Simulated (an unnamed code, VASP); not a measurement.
# Cs2SnI6: VASP beside the unnamed code

Wanted: the spread between two codes on one cell, functional and k mesh.

Program: the unnamed code. Level of theory: plane waves, with VASP 6.6.1 beside it; single point at PBE. Results are calculated unless marked as measured.

## Step 1: The starting structure

The cell holds 72 atoms: 8 Sn, 16 Cs and 48 I. Its edges and angles: a = 16.444 Å, b = 16.444 Å, c = 16.444 Å, α = 60.0°, β = 60.0°, γ = 60.0°. It derives from Cs2SnI6, repeated 2×2×2. Nearest the centre at fractional (0.000, 0.000, 0.000): Sn1 at 0.00 Å, I47 at 2.85 Å, I51 at 2.85 Å, I64 at 2.85 Å, I22 at 2.85 Å, I28 at 2.85 Å, I37 at 2.85 Å, Cs2 at 5.03 Å.

## Step 2: unnamed code: single point, PBE

The unnamed code runs on its default PAW (the set named soft_2) files.

With cell and atoms fixed, the geometry can't cause a difference; cores, projectors, grids and the points listed under the comparison can.

input.yaml

```yaml
crystal:
  lattice:
    - [0.0, 11.6276, 11.6276]
    - [11.6276, 0.0, 11.6276]
    - [11.6276, 11.6276, 0.0]
  atoms:
    - { symbol: Sn, position: [0.0, 0.0, 0.0] }
    - { symbol: Cs, position: [0.125, 0.125, 0.125] }
    - { symbol: Cs, position: [0.125, 0.125, 0.625] }
    - { symbol: Cs, position: [0.125, 0.625, 0.125] }
    - { symbol: Cs, position: [0.125, 0.625, 0.625] }
    - { symbol: Cs, position: [0.625, 0.125, 0.125] }
    - { symbol: Cs, position: [0.625, 0.125, 0.625] }
    - { symbol: Cs, position: [0.625, 0.625, 0.125] }
    - { symbol: Cs, position: [0.625, 0.625, 0.625] }
    - { symbol: Cs, position: [0.375, 0.375, 0.375] }
    - { symbol: Cs, position: [0.375, 0.375, 0.875] }
    - { symbol: Cs, position: [0.375, 0.875, 0.375] }
    - { symbol: Cs, position: [0.375, 0.875, 0.875] }
    - { symbol: Cs, position: [0.875, 0.375, 0.375] }
    - { symbol: Cs, position: [0.875, 0.375, 0.875] }
    - { symbol: Cs, position: [0.875, 0.875, 0.375] }
    - { symbol: Cs, position: [0.875, 0.875, 0.875] }
    - { symbol: I, position: [0.37732, 0.12268, 0.12268] }
    - { symbol: I, position: [0.37732, 0.12268, 0.62268] }
    - { symbol: I, position: [0.37732, 0.62268, 0.12268] }
    - { symbol: I, position: [0.37732, 0.62268, 0.62268] }
    - { symbol: I, position: [0.87732, 0.12268, 0.12268] }
    - { symbol: I, position: [0.87732, 0.12268, 0.62268] }
    - { symbol: I, position: [0.87732, 0.62268, 0.12268] }
    - { symbol: I, position: [0.87732, 0.62268, 0.62268] }
    - { symbol: I, position: [0.12268, 0.37732, 0.12268] }
    - { symbol: I, position: [0.12268, 0.37732, 0.62268] }
    - { symbol: I, position: [0.12268, 0.87732, 0.12268] }
    - { symbol: I, position: [0.12268, 0.87732, 0.62268] }
    - { symbol: I, position: [0.62268, 0.37732, 0.12268] }
    - { symbol: I, position: [0.62268, 0.37732, 0.62268] }
    - { symbol: I, position: [0.62268, 0.87732, 0.12268] }
    - { symbol: I, position: [0.62268, 0.87732, 0.62268] }
    - { symbol: I, position: [0.12268, 0.37732, 0.37732] }
    - { symbol: I, position: [0.12268, 0.37732, 0.87732] }
    - { symbol: I, position: [0.12268, 0.87732, 0.37732] }
    - { symbol: I, position: [0.12268, 0.87732, 0.87732] }
    - { symbol: I, position: [0.62268, 0.37732, 0.37732] }
    - { symbol: I, position: [0.62268, 0.37732, 0.87732] }
    - { symbol: I, position: [0.62268, 0.87732, 0.37732] }
    - { symbol: I, position: [0.62268, 0.87732, 0.87732] }
    - { symbol: I, position: [0.37732, 0.12268, 0.37732] }
    - { symbol: I, position: [0.37732, 0.12268, 0.87732] }
    - { symbol: I, position: [0.37732, 0.62268, 0.37732] }
    - { symbol: I, position: [0.37732, 0.62268, 0.87732] }
    - { symbol: I, position: [0.87732, 0.12268, 0.37732] }
    - { symbol: I, position: [0.87732, 0.12268, 0.87732] }
    - { symbol: I, position: [0.87732, 0.62268, 0.37732] }
    - { symbol: I, position: [0.87732, 0.62268, 0.87732] }
    - { symbol: I, position: [0.12268, 0.12268, 0.37732] }
    - { symbol: I, position: [0.12268, 0.12268, 0.87732] }
    - { symbol: I, position: [0.12268, 0.62268, 0.37732] }
    - { symbol: I, position: [0.12268, 0.62268, 0.87732] }
    - { symbol: I, position: [0.62268, 0.12268, 0.37732] }
    - { symbol: I, position: [0.62268, 0.12268, 0.87732] }
    - { symbol: I, position: [0.62268, 0.62268, 0.37732] }
    - { symbol: I, position: [0.62268, 0.62268, 0.87732] }
    - { symbol: I, position: [0.37732, 0.37732, 0.12268] }
    - { symbol: I, position: [0.37732, 0.37732, 0.62268] }
    - { symbol: I, position: [0.37732, 0.87732, 0.12268] }
    - { symbol: I, position: [0.37732, 0.87732, 0.62268] }
    - { symbol: I, position: [0.87732, 0.37732, 0.12268] }
    - { symbol: I, position: [0.87732, 0.37732, 0.62268] }
    - { symbol: I, position: [0.87732, 0.87732, 0.12268] }
    - { symbol: I, position: [0.87732, 0.87732, 0.62268] }
    - { symbol: Sn, position: [0.0, 0.0, 0.5] }
    - { symbol: Sn, position: [0.0, 0.5, 0.0] }
    - { symbol: Sn, position: [0.0, 0.5, 0.5] }
    - { symbol: Sn, position: [0.5, 0.0, 0.0] }
    - { symbol: Sn, position: [0.5, 0.0, 0.5] }
    - { symbol: Sn, position: [0.5, 0.5, 0.0] }
    - { symbol: Sn, position: [0.5, 0.5, 0.5] }
hamiltonian:
  xc: pbe
  pseudopotentials: { kind: paw }
kpoints:
  mp_grid: { grid: [2, 2, 2] }
scf:
  occupations: { method: gaussian, width: 0.05 }
  n_extra_bands: 22
output:
  forces: true
  stress: true
  eigenvalues: true
  write_density: true
  write_potential: true
  elf: true
  volumetric_format: npy
```

Launch:

```
dft run input.yaml --threads 8 --pin off --max-ram 36864MiB --backend cpu --events-out ev --progress --plain --runs-dir out
```

Numbers of over 12 decimals in the logs are rounded to 6 here.

The program printed:

```text
scf.n_extra_bands = 22 over 536 filled bands (N_el = 1072.0): the run solves 558 bands
Engine: dft, aarch64-unknown-linux-gnu
Pseudopotentials: kind: paw
Pseudopotential: Sn, paw, valence charge 14, recommended cutoff 420 eV (normal), Sn.paw
Pseudopotential: Cs, paw, valence charge 9, recommended cutoff 420 eV (normal), Cs.paw
Pseudopotential: I, paw, valence charge 17, recommended cutoff 420 eV (normal), I.paw
Functional definition: PBE
  parameter kappa = 0.804
  parameter beta = 0.066725
  exchange = pbe_x(kappa = kappa, mu = beta*pi^2/3)
  correlation = pbe_c(beta = beta)
Crystal: 72 atoms, lattice volume = 3144.128 Å³
Basis set: ecut = 420 eV, 61527 PW (Γ), exchange–correlation on 240×240×240 points (8 copies of the dense FFT grid, shifted against one another)
Bands: 558, of which v1, the nominal top of the filled ones, is band 536 counted from 1 (535 counted from 0)
Symmetry: 384 space group operations
Space group: Fm-3m (ITA 225), of the structure as read, at distance tolerance 1.5e-4 Å
k-points: 3 of 8
Non-local potential: Sn, projectors of the file, l = 0: 2, l = 1: 2, l = 2: 2, l = 3: 2
Non-local potential: Cs, projectors of the file, l = 0: 3, l = 1: 2, l = 2: 2, l = 3: 2
Non-local potential: I, projectors of the file, l = 0: 2, l = 1: 2, l = 2: 2, l = 3: 2
PAW form: soft (Blöchl's): semilocal exchange-correlation on the pseudo side does not see the compensation charge
PAW one-centre angular grid: Sn, 590 points (default); XC on 64 Gauss nodes
PAW one-centre angular grid: Cs, 194 points (default); XC on 64 Gauss nodes
PAW one-centre angular grid: I, 590 points (default); XC on 64 Gauss nodes
Initial density: superposition of atomic densities (neutral atoms: chi_scale 0, normalization atom), corrected by the library's trained network
Initial wavefunctions: pseudopotential atomic-orbital guess
Functional: x = pbe(κ = 0.804, μ = 0.219515), c = pbe(β = 0.066725)
SCF iter   1: F=—  HF=-499610.912381 eV  |F-HF|=—  |Δ(HF+E_count)|=         —  Δρ=7.75e-4  dr2=1.92e-2  ethr=1.77e-3  ⟨swp⟩=7.0  Hψ=7484  notcnv=0
preconditioner: auto → Resta (q_TF=auto, 2.280 Å⁻¹)  ε∞=4.3  [insulator: Δε(μ)=0.173 eV  Ē_g=7.942 eV  σ=0.050 eV  W_gap=0.98  n_scr=608 (ndim 8)  ℏωp=14.5 eV  f_vac=0.063  D(μ)=0.61/eV (n_scr^D=0)  ε∞_Penn≈4.3]
SCF iter   2: F=—  HF=-499610.911923 eV  |F-HF|=—  |Δ(HF+E_count)|=   4.58e-4  Δρ=4.58e-4  dr2=7.66e-3  ethr=1.79e-6  ⟨swp⟩=3.0  Hψ=4614  notcnv=0  defer=21
SCF iter   3: F=—  HF=-499610.913466 eV  |F-HF|=—  |Δ(HF+E_count)|=   1.54e-3  Δρ=2.31e-4  dr2=2.19e-3  ethr=7.15e-7  ⟨swp⟩=3.0  Hψ=3935  notcnv=0  defer=21
SCF iter   4: F=—  HF=-499610.915384 eV  |F-HF|=—  |Δ(HF+E_count)|=   1.92e-3  Δρ=7.38e-5  dr2=2.46e-4  ethr=2.05e-7  ⟨swp⟩=2.0  Hψ=2809  notcnv=0  defer=21
SCF iter   5: F=—  HF=-499610.915442 eV  |F-HF|=—  |Δ(HF+E_count)|=   5.80e-5  Δρ=2.49e-5  dr2=4.12e-5  ethr=2.30e-8  ⟨swp⟩=2.0  Hψ=3123  notcnv=0  defer=21
SCF iter   6: F=—  HF=-499610.915166 eV  |F-HF|=—  |Δ(HF+E_count)|=   2.77e-4  Δρ=7.66e-6  dr2=4.04e-6  ethr=3.85e-9  ⟨swp⟩=2.0  Hψ=3241  notcnv=0  defer=21
SCF iter   7: F=—  HF=-499610.915168 eV  |F-HF|=—  |Δ(HF+E_count)|=   2.79e-6  Δρ=4.53e-6  dr2=6.55e-7  ethr=3.77e-10  ⟨swp⟩=2.0  Hψ=3227  notcnv=0  defer=21
SCF iter   8: F=-499610.915168 eV  HF=-499610.915168 eV  |F-HF|=4.94e-8  |Δ(HF+E_count)|=   1.04e-8  Δρ=1.25e-6  dr2=6.23e-8  ethr=9.33e-12  ⟨swp⟩=15.0  Hψ=16256  notcnv=0
SCF 1 converged in 8 iterations: F = -499610.915168 eV  dr2 = 6.23e-8
  greatest PAW one-centre occupation: 0.999 electrons in one spin orbital (limit 2), on the I atom at site 48 (counted from 0), in its partial waves of l = 2
SCF converged after 8 iterations
Free energy (F): -499610.915168 eV
Harris-Foulkes:  -499610.915168 eV  (|F-HF|=4.94e-8)
Internal energy: -499610.913904 eV  (E = F + TS)
E sigma→0 (E₀):  -499610.914536 eV
Entropy (-TS):   -0.001264 eV (-0.018 meV/atom)
Fermi energy:    4.762613 eV
--- Per-component energies (eV) ---
  E_band       = -20657.994399
  E_kinetic    = 12851.022662
  E_local      = -123120.516090  (includes V_loc(G=0)·N_el)
  E_nonlocal   = -4124.183060
  E_hartree    = 62958.893935
  E_xc         = -11991.181963
  E_vxc        = -8959.548524  (∫ρ·V_xc dr)
  E_paw        = -345373.702602  (= ΣΔE_a)
  E_vpaw       = -23222.582788  (= ΣTr[D̂ρ^β])
  E_aug_tail   = -0.001013  (compensation charges beyond the density's cutoff)
  E_ewald      = -90811.245773
  E_smearing   = -0.001264  (= −TS)
  E_closure    = 0.000000  (closes the sum)
  Σ components = -499610.915168   (vs F -499610.915168, Δ=0.00e0)
--- Forces (eV/Å), atoms counted from 1 ---
  atom   1  Sn    -0.00000000    -0.00000000     0.00000000
  atom   2  Cs     0.00000000    -0.00000000    -0.00000000
  atom   3  Cs    -0.00000000     0.00000000    -0.00000000
  atom   4  Cs     0.00000000     0.00000000     0.00000000
  atom   5  Cs    -0.00000000    -0.00000000    -0.00000000
  atom   6  Cs    -0.00000000     0.00000000    -0.00000000
  atom   7  Cs    -0.00000000     0.00000000     0.00000000
  atom   8  Cs    -0.00000000    -0.00000000    -0.00000000
  atom   9  Cs    -0.00000000     0.00000000     0.00000000
  atom  10  Cs    -0.00000000     0.00000000     0.00000000
  atom  11  Cs    -0.00000000     0.00000000     0.00000000
  atom  12  Cs    -0.00000000    -0.00000000    -0.00000000
  atom  13  Cs    -0.00000000     0.00000000    -0.00000000
  atom  14  Cs     0.00000000     0.00000000    -0.00000000
  atom  15  Cs     0.00000000     0.00000000    -0.00000000
  atom  16  Cs     0.00000000     0.00000000     0.00000000
  atom  17  Cs     0.00000000     0.00000000    -0.00000000
  atom  18  I      0.27876873    -0.00000000     0.00000000
  atom  19  I      0.27876873    -0.00000000    -0.00000000
  atom  20  I      0.27876873    -0.00000000    -0.00000000
  atom  21  I      0.27876873    -0.00000000    -0.00000000
  atom  22  I      0.27876873    -0.00000000     0.00000000
  atom  23  I      0.27876873     0.00000000     0.00000000
  atom  24  I      0.27876873    -0.00000000    -0.00000000
[...]
atom  65  I      0.00000000     0.00000000    -0.27876873
  atom  66  Sn    -0.00000000     0.00000000    -0.00000000
  atom  67  Sn    -0.00000000     0.00000000     0.00000000
  atom  68  Sn    -0.00000000     0.00000000     0.00000000
  atom  69  Sn    -0.00000000     0.00000000    -0.00000000
  atom  70  Sn    -0.00000000     0.00000000     0.00000000
  atom  71  Sn    -0.00000000     0.00000000     0.00000000
  atom  72  Sn    -0.00000000     0.00000000    -0.00000000
  max |Σ_I F_I| component: 9.44e-16 eV/Å
--- Stress (GPa, compression-positive) ---
        1.571215      -0.000000      -0.000000
       -0.000000       1.571215      -0.000000
       -0.000000       0.000000       1.571215
  P = ⅓ Tr σ = 1.5712 GPa (15.712 kbar)
--- Band table (eV) ---
  k-point 0: bands = [... 532 lower, 4.6442, 4.6724, 4.6724, 4.6724, 4.8309, 5.8102, 5.8102, 5.8102, ... 18 higher]
  k-point 1: bands = [... 532 lower, 4.5008, 4.5008, 4.5321, 4.5321, 5.3800, 5.3800, 5.9982, 5.9982, ... 18 higher]
  k-point 2: bands = [... 532 lower, 4.3775, 4.3775, 4.6582, 4.6582, 5.5661, 5.5661, 5.8391, 5.8391, ... 18 higher]
```

Elapsed: 2.4 min, on 8 threads of Arm Neoverse V1, shared host; peak memory 23 GiB; 19 min of CPU time.

The run ends at a pressure of 1.57 GPa, with forces up to 0.28 eV/Å.

(Continued in part 2 of 2.)

[Lines on the potential files, build, host, timing and source positions are cut from VASP's logs without a mark.]

[Logs are printed without paths, hosts, clocks, repeated set-up lines and the standing remarks that a program may print on its own settings, such as how far it seeks lower states.]

[Hosts, paths, dates, database ids (printed as entryN), source tags and the programs' standing remarks are cut or masked in the printed files.]
